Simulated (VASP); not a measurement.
# TaTlO3 (P4mm) in VASP: notebook

The runs below take TaTlO3 through single point, with PBEsol.

All numbers are computed with VASP 6.6.1; they aren't measurements. Logs are shortened: lines on timing, memory, paths and dates and some standing lists are left out, and cuts for length are marked.

## Step 1: The cell of the first run

The structure is tetragonal, space group P4mm (No. 99). The conventional cell has a = 4.083 Å, b = 4.083 Å, c = 4.083 Å, α = 90.00°, β = 90.00°, γ = 90.00°. Within 2.7 Å of Ta (site symmetry 4mm) lie 6 O at 2.04 Å. Within 3.7 Å of Tl (site symmetry 4mm) lie 12 O at 2.82 to 2.96 Å and 8 Ta at 3.48 to 3.59 Å. Within 2.7 Å of O (site symmetry 2mm) lie 2 Ta at 2.04 Å. O (site symmetry 4mm) has 2 Ta at 2.04 Å within 2.7 Å.

## Step 2: Single point, PBEsol (all Tl atoms moved -0.100 Å, as atom 2 along Cartesian [1 0 0])

Contents of INCAR:

```
SYSTEM = TaTlO3
PREC = Accurate
ENCUT = 520
EDIFF = 1E-6
ISMEAR = 0
SIGMA = 0.05
LREAL = .False.
LASPH = .True.
NELM = 100
ALGO = Normal
ISIF = 2
LWAVE = .False.
LCHARG = .False.
GGA = PS
NBANDS = 29
```

Contents of KPOINTS:

```
regular mesh
0
Gamma
  8 8 8
  0 0 0
```

Contents of POSCAR:

```
TaTlO3
1.0
    4.0828480000      0.0000000000      0.0000000000
    0.0000000000      4.0828480000      0.0000000000
    0.0000000000      0.0000000000      4.0828480000
Ta Tl O
1 1 3
Direct
    0.5000000000      0.5000000000      0.5000000000
   -0.0244927071      0.0000000000      0.0000000000
    0.5000000000      0.5000000000      0.0000000000
    0.5000000000      0.0000000000      0.5000000000
    0.0000000000      0.5000000000      0.5000000000
```

Potentials or basis: VASP PAW PBE potentials, release 64 (Ta_pv, Tl_d, O).

Started as:

```sh
$ cat potpaw_PBE.64/Ta_pv/POTCAR potpaw_PBE.64/Tl_d/POTCAR potpaw_PBE.64/O/POTCAR > POTCAR
$ mpirun -np 1 vasp_std > vasp.out
```

OUTCAR:

```text
SYSTEM = TaTlO3
   PREC = Accurate
   ENCUT = 520
   EDIFF = 1E-6
   ISMEAR = 0
   LREAL = .False.
   LASPH = .True.
   NELM = 100
   ISIF = 2
   GGA = PS

 ion  position               nearest neighbor table
   1  0.500  0.500  0.500-   3 2.04   4 2.04   5 2.04   3 2.04   4 2.04   5 2.04   2 3.48   2 3.48
                             2 3.48   2 3.48   2 3.59   2 3.59   2 3.59   2 3.59
   2  0.976  0.000  0.000-   3 2.82   4 2.82   4 2.82   3 2.82   5 2.89   5 2.89   5 2.89   5 2.89
                             3 2.96   4 2.96   4 2.96   3 2.96   1 3.48   1 3.48   1 3.48   1 3.48
   3  0.500  0.500  0.000-   1 2.04   1 2.04   2 2.82   2 2.82   2 2.96   2 2.96
   4  0.500  0.000  0.500-   1 2.04   1 2.04   2 2.82   2 2.82   2 2.96   2 2.96
   5  0.000  0.500  0.500-   1 2.04   1 2.04   2 2.89   2 2.89   2 2.89   2 2.89

  LATTYP: Found a simple cubic cell.
 ALAT       =     4.0828480000

  Lattice vectors:

 A1 = (   4.0828480000,   0.0000000000,   0.0000000000)
 A2 = (   0.0000000000,   4.0828480000,   0.0000000000)
 A3 = (   0.0000000000,   0.0000000000,   4.0828480000)

Analysis of symmetry for initial positions (statically):
=====================================================================
 Subroutine PRICEL returns:
 Original cell was already a primitive cell.

 Routine SETGRP: Setting up the symmetry group for a
 simple cubic supercell.

 Subroutine GETGRP returns: Found  8 space group operations
 (whereof  8 operations were pure point group operations)
 out of a pool of 48 trial point group operations.

The static configuration has the point symmetry C_4v.

Analysis of symmetry for dynamics (positions and initial velocities):
=====================================================================
 Subroutine PRICEL returns:
 Original cell was already a primitive cell.

 Routine SETGRP: Setting up the symmetry group for a
 simple cubic supercell.

 Subroutine GETGRP returns: Found  8 space group operations
 (whereof  8 operations were pure point group operations)
 out of a pool of 48 trial point group operations.

The dynamic configuration has the point symmetry C_4v.

 Subroutine INISYM returns: Found  8 space group operations
 (whereof  8 operations are pure point group operations),
 and found     1 'primitive' translations

----------------------------------------------------------------------------------------

                                     Primitive cell

  volume of cell :      68.0596

  direct lattice vectors                    reciprocal lattice vectors
     4.082848000  0.000000000  0.000000000     0.244927071  0.000000000  0.000000000
     0.000000000  4.082848000  0.000000000     0.000000000  0.244927071  0.000000000
     0.000000000  0.000000000  4.082848000     0.000000000  0.000000000  0.244927071

  length of vectors
     4.082848000  4.082848000  4.082848000     0.244927071  0.244927071  0.244927071

  position of ions in fractional coordinates (direct lattice)
     0.500000000  0.500000000  0.500000000
     0.975507293  0.000000000  0.000000000
     0.500000000  0.500000000  0.000000000
     0.500000000  0.000000000  0.500000000
     0.000000000  0.500000000  0.500000000

  ion indices of the primitive-cell ions
   primitive index   ion index
                 1           1
                 2           2
                 3           3
                 4           4
                 5           5

----------------------------------------------------------------------------------------

 KPOINTS: regular mesh

Automatic generation of k-mesh.
 Grid dimensions read from file:
 generate k-points for:    8    8    8

 Generating k-lattice:

  Cartesian coordinates                     Fractional coordinates (reciprocal lattice)
     0.030615884  0.000000000  0.000000000     0.125000000  0.000000000  0.000000000
     0.000000000  0.030615884  0.000000000     0.000000000  0.125000000  0.000000000
     0.000000000  0.000000000  0.030615884     0.000000000  0.000000000  0.125000000

  Length of vectors
     0.030615884  0.030615884  0.030615884

  Shift w.r.t. Gamma in fractional coordinates (k-lattice)
     0.000000000  0.000000000  0.000000000

 Subroutine IBZKPT returns following result:
 ===========================================

 Found     75 irreducible k-points:

 Following reciprocal coordinates:
            Coordinates               Weight
  0.000000  0.000000  0.000000      1.000000
  0.125000  0.000000  0.000000      2.000000
  0.000000  0.125000  0.000000      4.000000
  0.250000  0.000000  0.000000      2.000000
  0.000000  0.250000  0.000000      4.000000
  0.375000  0.000000  0.000000      2.000000
[... 16 lines left out ...]
  0.375000  0.250000  0.000000      8.000000
  0.000000  0.375000  0.250000      8.000000
 [... further k-points ...]
   k-points           NKPTS =     75   k-points in BZ     NKDIM =     75   number of bands    NBANDS=     29
   number of dos      NEDOS =    301   number of ions     NIONS =      5
   total plane-waves  NPLWV =  27000
   dimension x,y,z NGX =    30 NGY =   30 NGZ =   30
   dimension x,y,z NGXF=    60 NGYF=   60 NGZF=   60
   ions per type =               1   1   3
   NGX,Y,Z   is equivalent  to a cutoff of  12.22, 12.22, 12.22 a.u.
   NGXF,Y,Z  is equivalent  to a cutoff of  24.43, 24.43, 24.43 a.u.
 SYSTEM =  TaTlO3
   PREC   = accura    normal or accurate (medium, high low for compatibility)
   ISTART =      0    job   : 0-new  1-cont  2-samecut
   ICHARG =      2    charge: 1-file 2-atom 10-const
   ISPIN  =      1    spin polarized calculation?
   LNONCOLLINEAR =      F non collinear calculations
   LSORBIT =      F    spin-orbit coupling
   LASPH  =      T    aspherical Exc in radial PAW
   ENCUT  =  520.0 eV  38.22 Ry    6.18 a.u.   7.59  7.59  7.59*2*pi/ulx,y,z
   NELM   =    100;   NELMIN=  2; NELMDL= -5     # of ELM steps
   EDIFF  = 0.1E-05   stopping-criterion for ELM
   LREAL  =      F    real-space projection
   EDIFFG = 0.1E-04   stopping-criterion for IOM
   NSW    =      0    number of steps for IOM
   IBRION =     -1    ionic relax: 0-MD 1-quasi-New 2-CG
   NFREE  =      0    steps in history (QN), initial steepest desc. (CG)
   ISIF   =      2    stress and relaxation
   ISYM   =      2    0-nonsym 1-usesym 2-fastsym
   POTIM  = 0.5000    time-step for ionic-motion
   TEBEG  =    0.0;   TEEND  =   0.0 temperature during run
   PSTRESS=    0.0 pullay stress
   NELECT =      42.0000    total number of electrons
   NUPDOWN=      -1.0000    fix difference up-down
   EMIN   =  10.00;   EMAX   =-10.00  energy-range for DOS
   EFERMI =   0.00;   METHOD = LEGACY
   ISMEAR =     0;   SIGMA  =   0.05  broadening in eV -4-tet -1-fermi 0-gaus
   EFERMI_NEDOS =   21; number of points for ismear=-14 and -15
   IALGO  =     38    algorithm
   IMIX   =      4    mixing-type and parameters
     AMIX     =   0.40;   BMIX     =  1.00
     AMIX_MAG =   1.60;   BMIX_MAG =  1.00
  volume/ion in A,a.u.               =      13.61        91.86
  Fermi-wavevector in a.u.,A,eV,Ry     =   1.393782  2.633865 26.431046  1.942627
  Thomas-Fermi vector in A             =   2.517394
   LORBIT       =      0    0 simple, 1 ext, 2 COOP (PROOUT), +10 PAW based schemes
   GGA     = PS    functional components
   LHFCALC =     F    Hartree Fock is set to
   AEXX    =    0.0000 exact exchange contribution
   IVDW    =     0    specifies the selected vdW correction
   LEPSILON=     F    determine dielectric tensor
   LRPA    =     F    only Hartree local field effects (RPA)
 non-spin polarized calculation
 Gauss-broadening in eV      SIGMA  =   0.05
  energy-cutoff  :      520.00
  volume of cell :       68.06
 maximum number of plane-waves:      1856
   NGX = 15   NGY = 15   NGZ = 15

 number of electron      41.9999982 magnetization

 Free energy of the ion-electron system (eV)
  ---------------------------------------------------
  ext. energy  EPLUGINS =         0.00000000
  ---------------------------------------------------
  free energy    TOTEN  =       -41.80857670 eV

  energy without entropy =      -41.80857670  energy(sigma->0) =      -41.80857670

 E-fermi :   5.0949     XC(G=0): -11.5133

 val. band max:        4.7762836078   @ k =   0.0000   0.5000   0.0000
 cond. band min:       5.4171426047   @ k =   0.5000   0.0000   0.0000
 fundamental gap:      0.6408589969
 Fermi energy:         5.0948780848

 k-point     1 :       0.0000    0.0000    0.0000
  band No.  band energies     occupation
      1     -30.9785      2.00000
      2     -30.9785      2.00000
      3     -30.9757      2.00000
      4     -14.0573      2.00000
      5     -13.2106      2.00000
      6     -13.1995      2.00000
[... 21 lines left out ...]
     28      12.7307      0.00000
     29      12.7307      0.00000

 k-point     2 :       0.1250    0.0000    0.0000
  band No.  band energies     occupation
      1     -30.9851      2.00000
      2     -30.9781      2.00000
      3     -30.9781      2.00000
      4     -13.9930      2.00000
      5     -13.2060      2.00000
      6     -13.1334      2.00000
[... 21 lines left out ...]
     28      12.6424      0.00000
     29      12.6424      0.00000

 k-point     3 :       0.0000    0.1250    0.0000
  band No.  band energies     occupation
      1     -30.9879      2.00000
      2     -30.9781      2.00000
      3     -30.9753      2.00000
      4     -13.9911      2.00000
      5     -13.1980      2.00000
      6     -13.1432      2.00000
[... 21 lines left out ...]
     28      12.5960      0.00000
     29      12.6420      0.00000

 k-point     4 :       0.2500    0.0000    0.0000
  band No.  band energies     occupation
      1     -31.0078      2.00000
      2     -30.9773      2.00000
      3     -30.9773      2.00000
      4     -13.8607      2.00000
      5     -13.1945      2.00000
      6     -12.9339      2.00000
[... 21 lines left out ...]
     28      12.4454      0.00000
     29      12.4454      0.00000

 k-point     5 :       0.0000    0.2500    0.0000
  band No.  band energies     occupation
      1     -31.0107      2.00000
      2     -30.9773      2.00000
      3     -30.9745      2.00000
      4     -13.8546      2.00000
      5     -13.1864      2.00000
      6     -12.9481      2.00000
[... 21 lines left out ...]
     28      12.4246      0.00000
     29      12.4445      0.00000
[... 510 lines left out ...]
     28      11.8715      0.00000
     29      12.2928      0.00000

 k-point    22 :       0.0000    0.2500    0.2500
  band No.  band energies     occupation
      1     -31.0095      2.00000
      2     -31.0092      2.00000
      3     -30.9733      2.00000
      4     -13.6376      2.00000
      5     -13.0009      2.00000
      6     -12.8773      2.00000
[... 21 lines left out ...]
     28      11.8728      0.00000
     29      12.2904      0.00000

 k-point    23 :       0.3750    0.2500    0.0000
  band No.  band energies     occupation
      1     -31.0289      2.00000
      2     -31.0085      2.00000
      3     -30.9753      2.00000
      4     -13.5595      2.00000
      5     -12.9419      2.00000
      6     -12.6436      2.00000
[... 21 lines left out ...]
     28      11.5165      0.00000
     29      13.0588      0.00000

 k-point    24 :       0.0000    0.3750    0.2500
  band No.  band energies     occupation
      1     -31.0318      2.00000
      2     -31.0085      2.00000
      3     -30.9725      2.00000
      4     -13.5448      2.00000
      5     -12.9398      2.00000
      6     -12.6604      2.00000
[... 21 lines left out ...]
     28      11.5267      0.00000
     29      13.0579      0.00000

 [... further k-points ...]

------------------------ aborting loop because EDIFF is reached ----------------------------------------

  FORCE on cell =-STRESS in cart. coord.  units (eV):
  Direction    XX          YY          ZZ          XY          YZ          ZX
  --------------------------------------------------------------------------------------
  -------------------------------------------------------------------------------------
  Total       -2.7748142     -2.6930504     -2.6930504      0.0000000     -0.0000000     -0.0000000
  in kB      -65.3213061    -63.3965225    -63.3965225      0.0000000     -0.0000000     -0.0000000
  external PRESSURE =     -64.0381170 kB  Pullay stress =       0.0000000 kB

 VOLUME and BASIS-vectors are now :
 -----------------------------------------------------------------------------
  energy-cutoff  :      520.00
  volume of cell :       68.06
      direct lattice vectors                 reciprocal lattice vectors
     4.082848000  0.000000000  0.000000000     0.244927071  0.000000000  0.000000000
     0.000000000  4.082848000  0.000000000     0.000000000  0.244927071  0.000000000
     0.000000000  0.000000000  4.082848000     0.000000000  0.000000000  0.244927071

 POSITION                                       TOTAL-FORCE (eV/Angst)
 -----------------------------------------------------------------------------------
      2.04142      2.04142      2.04142        -0.224795      0.000000     -0.000000
      3.98285      0.00000      0.00000         0.342617     -0.000000      0.000000
      2.04142      2.04142      0.00000        -0.033485      0.000000     -0.000000
      2.04142      0.00000      2.04142        -0.033485      0.000000     -0.000000
      0.00000      2.04142      2.04142        -0.050853      0.000000     -0.000000
 -----------------------------------------------------------------------------------
    total drift:                               -0.000151      0.000000     -0.000000

  FREE ENERGIE OF THE ION-ELECTRON SYSTEM (eV)
  ---------------------------------------------------
  free  energy   TOTEN  =       -41.8085767043 eV

  energy  without entropy=      -41.8085767043  energy(sigma->0) =      -41.80857670
```

Wall time 51 s (1 thread of Intel Xeon 6975P-C (Granite Rapids), shared host); peak memory 0.27 GiB.

What came out:

| Property | Result |
| --- | --- |
| Free energy | -41.8086 eV |
| Pressure | -6.4 GPa |
| Largest force | 0.343 eV/Å |
| Band gap on the k mesh | 0.64 eV (least direct gap 0.65 eV) |

Forces in eV/Å, atoms in the order of the input:
```
Ta  -0.225  0.000  0.000
Tl   0.343  0.000  0.000
O   -0.033  0.000  0.000
O   -0.033  0.000  0.000
O   -0.051  0.000  0.000
```

Levels at points of the mesh, in eV from the valence-band top:
```csv
k point,band 18,band 19,band 20,band 21,band 22,band 23,band 24,band 25
"(0.00, 0.00, 0.00)",-2.46,-2.28,-2.28,-2.26,0.66,0.66,0.66,4.58
"(0.50, 0.00, 0.00)",-2.50,-2.16,-2.16,-0.01,0.64,3.06,3.10,3.10
"(0.00, 0.50, 0.00)",-2.51,-2.16,-2.15,0.00,0.65,3.08,3.09,3.09
"(0.50, 0.50, 0.00)",-3.54,-3.22,-1.41,-0.89,3.15,3.16,4.42,5.08
"(0.00, 0.50, 0.50)",-3.50,-3.20,-1.42,-0.90,3.16,3.16,4.41,5.09
"(0.50, 0.50, 0.50)",-3.19,-1.48,-1.46,-1.46,4.32,4.32,4.32,6.71
```

Caveat: the cell differs from its parent crystal (all Tl atoms moved -0.100 Å, as atom 2 along Cartesian [1 0 0]); the cell stands under tension; the PAW data sets were made with another functional, which shifts forces and pressure a little; spin-orbit coupling is left out, which moves the levels of the heavy elements. A k mesh can miss the band edges.

## Step 3: Single point, PBEsol (all Tl atoms moved +0.050 Å, as atom 2 along Cartesian [1 0 0])

Contents of INCAR:

```
PREC = Accurate ; ENCUT = 520
EDIFF = 1E-7 ; ISMEAR = 0
SIGMA = 0.05 ; LREAL = False
LASPH = True ; NELM = 60
ALGO = Normal ; ISIF = 2
LWAVE = False ; LCHARG = False
GGA = PS ; NBANDS = 29
```

Contents of KPOINTS:

```
Automatic mesh
0
Gamma
  8 8 8
```

POSCAR: that of step 2 with these lines changed.

```diff
@@ -9,3 +9,3 @@
     0.5000000000      0.5000000000      0.5000000000
-   -0.0244927071      0.0000000000      0.0000000000
+    0.0122463535      0.0000000000      0.0000000000
     0.5000000000      0.5000000000      0.0000000000
```

Potentials or basis: VASP PAW PBE potentials, release 64 (Ta_pv, Tl_d, O).

Started as:

```sh
$ cat potpaw_PBE.64/Ta_pv/POTCAR potpaw_PBE.64/Tl_d/POTCAR potpaw_PBE.64/O/POTCAR > POTCAR
$ mpirun -np 1 vasp_std > vasp.out
```

Wall time 56 s (1 thread of Intel Xeon 6975P-C (Granite Rapids), shared host); peak memory 0.27 GiB.

The run converged. Its results:

```yaml
Free_energy: -41.8214 eV
Pressure: -6.5 GPa
Largest_force: 0.170 eV/Å
Band_gap_on_the_k_mesh: 0.66 eV
```

Forces on the atoms (eV/Å):
```
Ta   0.113  0.000  0.000
Tl  -0.170  0.000  0.000
O    0.016  0.000  0.000
O    0.016  0.000  0.000
O    0.026  0.000  0.000
```

Levels at points of the mesh, in eV from the valence-band top:
```tsv
k point	band 19	band 20	band 21	band 22	band 23	band 24
(0.00, 0.00, 0.00)	-2.26	-2.26	-2.26	0.68	0.68	0.68
(0.50, 0.00, 0.00)	-2.14	-2.14	0.00	0.66	3.07	3.10
(0.00, 0.50, 0.00)	-2.14	-2.14	0.00	0.66	3.07	3.10
(0.50, 0.50, 0.00)	-3.20	-1.40	-0.90	3.17	3.17	4.43
(0.00, 0.50, 0.50)	-3.20	-1.40	-0.90	3.17	3.17	4.43
(0.50, 0.50, 0.50)	-1.46	-1.45	-1.45	4.33	4.33	4.33
```

Caveat: the cell differs from its parent crystal (all Tl atoms moved +0.050 Å, as atom 2 along Cartesian [1 0 0]); the cell stands under tension; the PAW data sets were made with another functional, which shifts forces and pressure a little; spin-orbit coupling is left out, which moves the levels of the heavy elements. A k mesh can miss the band edges.

(Part 1 of 2 ends here.)
